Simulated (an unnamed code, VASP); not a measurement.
# AlPt3C in two plane-wave programs, part 2 of 2

Wanted: the spread between two codes on one cell, functional and k mesh. The cell is taken from a series of runs on this material, whose earlier steps may have relaxed, scaled, displaced or heated it; both programs get it as it stands.

VASP 6.6.1 and the unnamed code.

So far. Step 2 (unnamed code: single point, PBEsol, pair 1): The run ends at a pressure of 0.47 GPa, with forces up to 0.73 eV/Å. Step 3 (VASP: single point, PBEsol, pair 1): The run ends at a pressure of 0.64 GPa, with forces up to 0.73 eV/Å.

**5. The unnamed code: single point, PBEsol, pair 2**

Level of this step: the unnamed code beside VASP: Kohn-Sham DFT, plane waves, PBEsol (unnamed code).

A single point takes one fixed geometry, so differences don't come from the geometry; what else differs is listed under the comparison.

The cell is taken from a series of runs on this material, whose earlier steps may have relaxed, scaled, displaced or heated it; both programs get it as it stands.

File input.yaml:

```yaml
crystal:
  lattice:
    - [-4.1327502067, 0.0, 0.0]
    - [0.0, -4.1327502067, -4.1327502067]
    - [0.0, -4.1327502067, 4.1327502067]
  atoms:
    - { symbol: Al, position: [1.0, 1.0, 0.0] }
    - { symbol: Al, position: [1.0, 0.5, 0.5] }
    - { symbol: Pt, position: [0.0, 0.0, 0.5] }
    - { symbol: Pt, position: [0.0, 0.5, 0.0] }
    - { symbol: Pt, position: [0.5, 0.25, 0.75] }
    - { symbol: Pt, position: [0.5, 0.75, 0.25] }
    - { symbol: Pt, position: [0.6088863293, 0.25, 0.25] }
    - { symbol: Pt, position: [0.3911136707, 0.75, 0.75] }
    - { symbol: C, position: [0.5, 0.0, 0.5] }
    - { symbol: C, position: [0.5, 0.5, 0.0] }
kpoints:
  mp_grid: { grid: [10, 6, 6] }
hamiltonian:
  xc: pbesol
  pseudopotentials: { kind: paw, paw: { folder: soft_1 }, xc_functional: pbe }
scf:
  occupations: { method: methfessel_paxton, width: 0.2 }
output:
  forces: true
  stress: true
  eigenvalues: true
```

On the command line:

```bash
$ dft run input.yaml --threads 4 --pin off --max-ram 10240MiB --backend cpu --events-out ev --progress --plain --runs-dir out
```

Numbers of over 12 decimals in the logs are rounded to 6 here.

Output:

```text
[...]
Crystal: 10 atoms, lattice volume = 141.172 Å³
Basis set: ecut = 420 eV, 2729 PW (Γ), exchange–correlation on 60×80×80 points (8 copies of the dense FFT grid, shifted against one another)
Bands: 74, of which v1, the nominal top of the filled ones, is band 61 counted from 1 (60 counted from 0)
Symmetry: 8 space group operations
[...]
k-points: 78 of 360
[...]
k-point 0: bands = [... 57 lower, 17.0346, 17.1127, 17.3780, 17.4883, 17.5936, 18.3944, 19.8390, 20.1879, ... 9 higher]
  k-point 1: bands = [... 57 lower, 16.9520, 17.2416, 17.3920, 17.5945, 17.8599, 18.4069, 19.6688, 20.2254, ... 9 higher]
  k-point 2: bands = [... 57 lower, 16.8007, 17.4690, 17.4939, 17.8129, 18.3565, 18.4845, 19.3035, 20.4307, ... 9 higher]
  k-point 77: bands = [... 57 lower, 16.7660, 17.2446, 17.4453, 17.8764, 17.8785, 18.9868, 19.8171, 20.5537, ... 9 higher]
[key lines of the parts left out:]
SCF converged after 8 iterations
Free energy (F): -75853.506776 eV
Fermi energy:    18.227402 eV
P = ⅓ Tr σ = 1.9794 GPa (19.794 kbar)
```

The job ended after 7.1 s (4 threads of Intel Xeon Platinum 8488C (Sapphire Rapids), shared host; peak memory 0.96 GiB).

The run ends at a pressure of 1.98 GPa, with forces up to 0.35 eV/Å.

**6. VASP: single point, PBEsol, pair 2**

The same cell, functional, mesh and smearing now go to VASP, with its own data sets.

File INCAR:

```
SYSTEM = AlPt3C
PREC = Accurate
ENCUT = 600
EDIFF = 1E-06
NELM = 120
ISMEAR = 1
SIGMA = 0.2
LREAL = .FALSE.
ALGO = Normal
GGA = PS
NBANDS = 47
LASPH = .TRUE.
LORBIT = 11
LWAVE = .FALSE.
LCHARG = .FALSE.
ISIF = 2
GGA_COMPAT = .FALSE.
KPAR = 2
```

File POSCAR:

```
AlPt3C
1.0
   -4.1327502067      0.0000000000      0.0000000000
    0.0000000000     -4.1327502067     -4.1327502067
    0.0000000000     -4.1327502067      4.1327502067
Al Pt C
2 6 2
Direct
    0.0000000000      0.0000000000      0.0000000000
    0.0000000000      0.5000000000      0.5000000000
    0.0000000000      0.0000000000      0.5000000000
    0.0000000000      0.5000000000      0.0000000000
    0.5000000000      0.2500000000      0.7500000000
    0.5000000000      0.7500000000      0.2500000000
    0.6088863293      0.2500000000      0.2500000000
    0.3911136707      0.7500000000      0.7500000000
    0.5000000000      0.0000000000      0.5000000000
    0.5000000000      0.5000000000      0.0000000000
```

File KPOINTS:

```
Automatic mesh
0
Gamma
10 6 6
0 0 0
```

Potentials, in the order of the species: Al, Pt and C (PBE family, release 64).

On the command line:

```bash
$ mpirun -np 2 vasp_std
```

Output:

```text
[banner, memory and clock lines left out]
running    2 mpi-ranks, on    1 nodes
[...]
[... a notice as in an earlier step ...]

 LDA part: xc-table for (Slater+PW92), standard interpolation
 POSCAR, INCAR and KPOINTS ok, starting setup
[...]
entering main loop
       N       E                     dE             d eps       ncg     rms          rms(c)
DAV:   1     0.463610120618E+03    0.46361E+03   -0.39223E+04  7332   0.165E+03
DAV:   2    -0.432603235578E+02   -0.50687E+03   -0.48131E+03  7910   0.331E+02
DAV:   3    -0.723348907603E+02   -0.29075E+02   -0.28095E+02  9234   0.698E+01
DAV:   4    -0.730228185638E+02   -0.68793E+00   -0.68586E+00  8408   0.114E+01
[...]
DAV:  13    -0.679972444351E+02    0.40101E-05   -0.27704E-05  8387   0.359E-02    0.154E-02
DAV:  14    -0.679972431207E+02    0.13145E-05   -0.87299E-06  8294   0.149E-02    0.580E-03
DAV:  15    -0.679972433981E+02   -0.27741E-06   -0.81999E-07  4562   0.453E-03
   1 F= -.67997243E+02 E0= -.67998291E+02  d E =0.314409E-02
```

From OUTCAR (step 6):

```text
  Total        4.6092612      0.2203682      0.8413074      0.0000000      0.0000000      0.0000000
  in kB       52.3111709      2.5009908      9.5481185      0.0000000      0.0000000      0.0000000
  external PRESSURE =      21.4534268 kB  Pullay stress =       0.0000000 kB

 POSITION                                       TOTAL-FORCE (eV/Angst)
 -----------------------------------------------------------------------------------
      0.00000      0.00000      0.00000         0.000000     -0.000000     -0.000000
      0.00000     -4.13275      0.00000         0.000000     -0.000000     -0.000000
      0.00000     -2.06638      2.06638         0.000000     -0.000000     -0.000000
      0.00000     -2.06638     -2.06638         0.000000     -0.000000     -0.000000
     -2.06638     -4.13275      2.06638         0.000000     -0.000000     -0.000000
     -2.06638     -4.13275     -2.06638         0.000000     -0.000000     -0.000000
     -2.51638     -2.06638      0.00000         0.336383      0.000000     -0.000000
     -1.61638     -6.19913      0.00000        -0.336383      0.000000      0.000000
     -2.06638     -2.06638      2.06638         0.000000     -0.000000     -0.000000
     -2.06638     -2.06638     -2.06638         0.000000     -0.000000     -0.000000
 -----------------------------------------------------------------------------------
    total drift:                               -0.000000     -0.000000      0.000000

  FREE ENERGIE OF THE ION-ELECTRON SYSTEM (eV)
  ---------------------------------------------------
  free  energy   TOTEN  =       -67.9972433981 eV

  energy  without entropy=      -68.0003874853  energy(sigma->0) =      -67.99829143

[... 2 parts as in an earlier step ...]

[... 1 further part left out ...]
[key lines of the parts left out:]
E-fermi :  10.1869
```

The run ends at a pressure of 2.15 GPa, with forces up to 0.34 eV/Å.

**7. Comparison**

What differs besides the data sets and the points named for the pairs above, as far as they apply: the data sets hold 122 valence electrons in the unnamed code (on its PAW soft_1 files) and 74 in VASP. Total energies have different zeros and are not compared.

The two programs side by side:

| quantity | unnamed code | VASP | difference |
| --- | --- | --- | --- |
| pressure (GPa) | 1.98 | 2.15 | -0.17 |

Forces (eV/Å; atoms numbered as in POSCAR):

| atom | unnamed code x, y, z | VASP x, y, z |
| --- | --- | --- |
| Al1 | 0.000, 0.000, 0.000 | 0.000, 0.000, 0.000 |
| Al2 | 0.000, 0.000, 0.000 | 0.000, 0.000, 0.000 |
| Pt3 | 0.000, 0.000, 0.000 | 0.000, 0.000, 0.000 |
| Pt4 | 0.000, 0.000, 0.000 | 0.000, 0.000, 0.000 |
| Pt5 | 0.000, 0.000, 0.000 | 0.000, 0.000, 0.000 |
| Pt6 | 0.000, 0.000, 0.000 | 0.000, 0.000, 0.000 |
| Pt7 | 0.350, 0.000, 0.000 | 0.336, 0.000, 0.000 |
| Pt8 | -0.350, 0.000, 0.000 | -0.336, 0.000, 0.000 |
| C9 | 0.000, 0.000, 0.000 | 0.000, 0.000, 0.000 |
| C10 | 0.000, 0.000, 0.000 | 0.000, 0.000, 0.000 |

The forces differ by 3.6 meV/Å r.m.s., which is 4.2 % of the r.m.s. force of 0.087 eV/Å (both taken over all components).

**8. The unnamed code: single point, PBEsol, pair 3**

A single point takes one fixed geometry, so differences don't come from the geometry; what else differs is listed under the comparison.

The cell is taken from a series of runs on this material, whose earlier steps may have relaxed, scaled, displaced or heated it; both programs get it as it stands.

input.yaml, as its differences from that of step 5:

```diff
@@ -12,4 +12,4 @@
     - { symbol: Pt, position: [0.5, 0.75, 0.25] }
-    - { symbol: Pt, position: [0.6088863293, 0.25, 0.25] }
-    - { symbol: Pt, position: [0.3911136707, 0.75, 0.75] }
+    - { symbol: Pt, position: [0.6451817724, 0.25, 0.25] }
+    - { symbol: Pt, position: [0.3548182276, 0.75, 0.75] }
     - { symbol: C, position: [0.5, 0.0, 0.5] }
```

On the command line:

```bash
$ dft run input.yaml --threads 4 --pin off --max-ram 10240MiB --backend cpu --events-out ev --progress --plain --runs-dir out
```

Output:

```text
[...]
Crystal: 10 atoms, lattice volume = 141.172 Å³
Basis set: ecut = 420 eV, 2729 PW (Γ), exchange–correlation on 60×80×80 points (8 copies of the dense FFT grid, shifted against one another)
Bands: 74, of which v1, the nominal top of the filled ones, is band 61 counted from 1 (60 counted from 0)
Symmetry: 8 space group operations
[...]
k-points: 78 of 360
[...]
k-point 0: bands = [... 57 lower, 16.9191, 17.0096, 17.2510, 17.3327, 17.5249, 18.2250, 20.0588, 20.5441, ... 9 higher]
  k-point 1: bands = [... 57 lower, 16.8960, 17.1186, 17.2804, 17.4676, 17.7656, 18.2625, 19.8657, 20.2378, ... 9 higher]
  k-point 2: bands = [... 57 lower, 16.7448, 17.3008, 17.3149, 17.7819, 18.2524, 18.4184, 19.4583, 20.2302, ... 9 higher]
  k-point 77: bands = [... 57 lower, 16.7526, 17.1841, 17.1994, 17.8288, 17.8448, 18.7835, 19.5934, 20.5858, ... 9 higher]
[key lines of the parts left out:]
SCF converged after 8 iterations
Free energy (F): -75853.154654 eV
Fermi energy:    18.133789 eV
P = ⅓ Tr σ = 5.2923 GPa (52.923 kbar)
```

Elapsed: 6.9 s, on 4 threads of Intel Xeon Platinum 8488C (Sapphire Rapids), shared host; peak memory 0.96 GiB.

The run ends at a pressure of 5.29 GPa, with forces up to 2.1 eV/Å.

**9. VASP: single point, PBEsol, pair 3**

The same cell, functional, mesh and smearing now go to VASP, with its own data sets.

INCAR is that of step 6.

POSCAR, as its differences from that of step 6:

```diff
@@ -14,4 +14,4 @@
     0.5000000000      0.7500000000      0.2500000000
-    0.6088863293      0.2500000000      0.2500000000
-    0.3911136707      0.7500000000      0.7500000000
+    0.6451817724      0.2500000000      0.2500000000
+    0.3548182276      0.7500000000      0.7500000000
     0.5000000000      0.0000000000      0.5000000000
```

KPOINTS is that of step 6.

On the command line:

```bash
$ mpirun -np 2 vasp_std
```

Output:

```text
[... set-up lines as in an earlier step ...]
 entering main loop
       N       E                     dE             d eps       ncg     rms          rms(c)
DAV:   1     0.465180465396E+03    0.46518E+03   -0.39249E+04  7332   0.165E+03
DAV:   2    -0.434102574400E+02   -0.50859E+03   -0.48305E+03  7971   0.331E+02
DAV:   3    -0.720004838636E+02   -0.28590E+02   -0.27650E+02  9132   0.696E+01
DAV:   4    -0.726775488769E+02   -0.67707E+00   -0.67482E+00  8350   0.115E+01
[...]
DAV:  13    -0.676496057411E+02    0.66105E-05   -0.39234E-05  8258   0.333E-02    0.144E-02
DAV:  14    -0.676496046681E+02    0.10730E-05   -0.77426E-06  8335   0.192E-02    0.641E-03
DAV:  15    -0.676496050227E+02   -0.35458E-06   -0.79642E-07  4590   0.479E-03
   1 F= -.67649605E+02 E0= -.67650932E+02  d E =0.398204E-02
```

Hardware: 2 MPI ranks of Intel Xeon Platinum 8259CL at 2.50GHz (Skylake/Cascade Lake), shared host.

Parts of OUTCAR (step 9):

```text
  Total        7.6603321     -0.1318941      6.8668533      0.0000000      0.0000000      0.0000000
  in kB       86.9382140     -1.4968849     77.9329090      0.0000000      0.0000000      0.0000000
  external PRESSURE =      54.4580794 kB  Pullay stress =       0.0000000 kB

 POSITION                                       TOTAL-FORCE (eV/Angst)
 -----------------------------------------------------------------------------------
      0.00000      0.00000      0.00000         0.000000      0.000000      0.000000
      0.00000     -4.13275      0.00000         0.000000      0.000000      0.000000
      0.00000     -2.06638      2.06638         0.000000      0.000000      0.000000
      0.00000     -2.06638     -2.06638         0.000000      0.000000      0.000000
     -2.06638     -4.13275      2.06638         0.000000      0.000000      0.000000
     -2.06638     -4.13275     -2.06638         0.000000      0.000000      0.000000
     -2.66638     -2.06638      0.00000         2.037138     -0.000000     -0.000000
     -1.46638     -6.19913      0.00000        -2.037138      0.000000     -0.000000
     -2.06638     -2.06638      2.06638         0.000000      0.000000      0.000000
     -2.06638     -2.06638     -2.06638         0.000000      0.000000      0.000000
 -----------------------------------------------------------------------------------
    total drift:                               -0.000000      0.000000      0.000000

  FREE ENERGIE OF THE ION-ELECTRON SYSTEM (eV)
  ---------------------------------------------------
  free  energy   TOTEN  =       -67.6496050227 eV

  energy  without entropy=      -67.6535870618  energy(sigma->0) =      -67.65093237

[... 2 parts as in an earlier step ...]

[... 1 further part left out ...]
[key lines of the parts left out:]
E-fermi :  10.0971
```

The run ends at a pressure of 5.45 GPa, with forces up to 2.0 eV/Å.

**10. Comparison**

What differs besides the data sets and the points named for the pairs above, as far as they apply: the data sets hold 122 valence electrons in the unnamed code (on its PAW soft_1 files) and 74 in VASP. Total energies have different zeros and are not compared.

Compared:

| quantity | unnamed code | VASP | difference |
| --- | --- | --- | --- |
| pressure (GPa) | 5.29 | 5.45 | -0.15 |

Forces (eV/Å; atoms numbered as in POSCAR):

| atom | unnamed code x, y, z | VASP x, y, z |
| --- | --- | --- |
| Al1 | 0.000, 0.000, 0.000 | 0.000, 0.000, 0.000 |
| Al2 | 0.000, 0.000, 0.000 | 0.000, 0.000, 0.000 |
| Pt3 | 0.000, 0.000, 0.000 | 0.000, 0.000, 0.000 |
| Pt4 | 0.000, 0.000, 0.000 | 0.000, 0.000, 0.000 |
| Pt5 | 0.000, 0.000, 0.000 | 0.000, 0.000, 0.000 |
| Pt6 | 0.000, 0.000, 0.000 | 0.000, 0.000, 0.000 |
| Pt7 | 2.053, 0.000, 0.000 | 2.037, 0.000, 0.000 |
| Pt8 | -2.053, 0.000, 0.000 | -2.037, 0.000, 0.000 |
| C9 | 0.000, 0.000, 0.000 | 0.000, 0.000, 0.000 |
| C10 | 0.000, 0.000, 0.000 | 0.000, 0.000, 0.000 |

The forces differ by 4.0 meV/Å r.m.s., which is 0.8 % of the r.m.s. force of 0.526 eV/Å (both taken over all components).

**11. What came out**

| Property | Result |
| --- | --- |
| r.m.s. force difference (single point, PBEsol, pair 1) | 2.3 meV/Å |
| r.m.s. force difference (single point, PBEsol, pair 2) | 3.6 meV/Å |
| r.m.s. force difference (single point, PBEsol, pair 3) | 0.76 % of the r.m.s. force |

In words: The r.m.s. force difference is 3.6 meV/Å (single point, PBEsol, pair 2), within the 12 meV/Å picked in this series as the mark of a large difference. The data sets hold unlike numbers of valence electrons (122 in the unnamed code and 74 in VASP), so part of the differences may come from the potentials. 3 further pairs of this series are not shown here. Such differences can come from data sets, numerical settings and the points named under the comparisons, not from the functional's error against experiment.

[Lines on the potential files, build, host, timing and source positions are cut from VASP's logs without a mark.]

[Logs are printed without paths, hosts, clocks, repeated set-up lines and the standing remarks that a program may print on its own settings, such as how far it seeks lower states.]

[Hosts, paths, dates, database ids (printed as entryN), source tags and the programs' standing remarks are cut or masked in the printed files.]

[VASP runs that did not converge can be left out without a line of their own.]
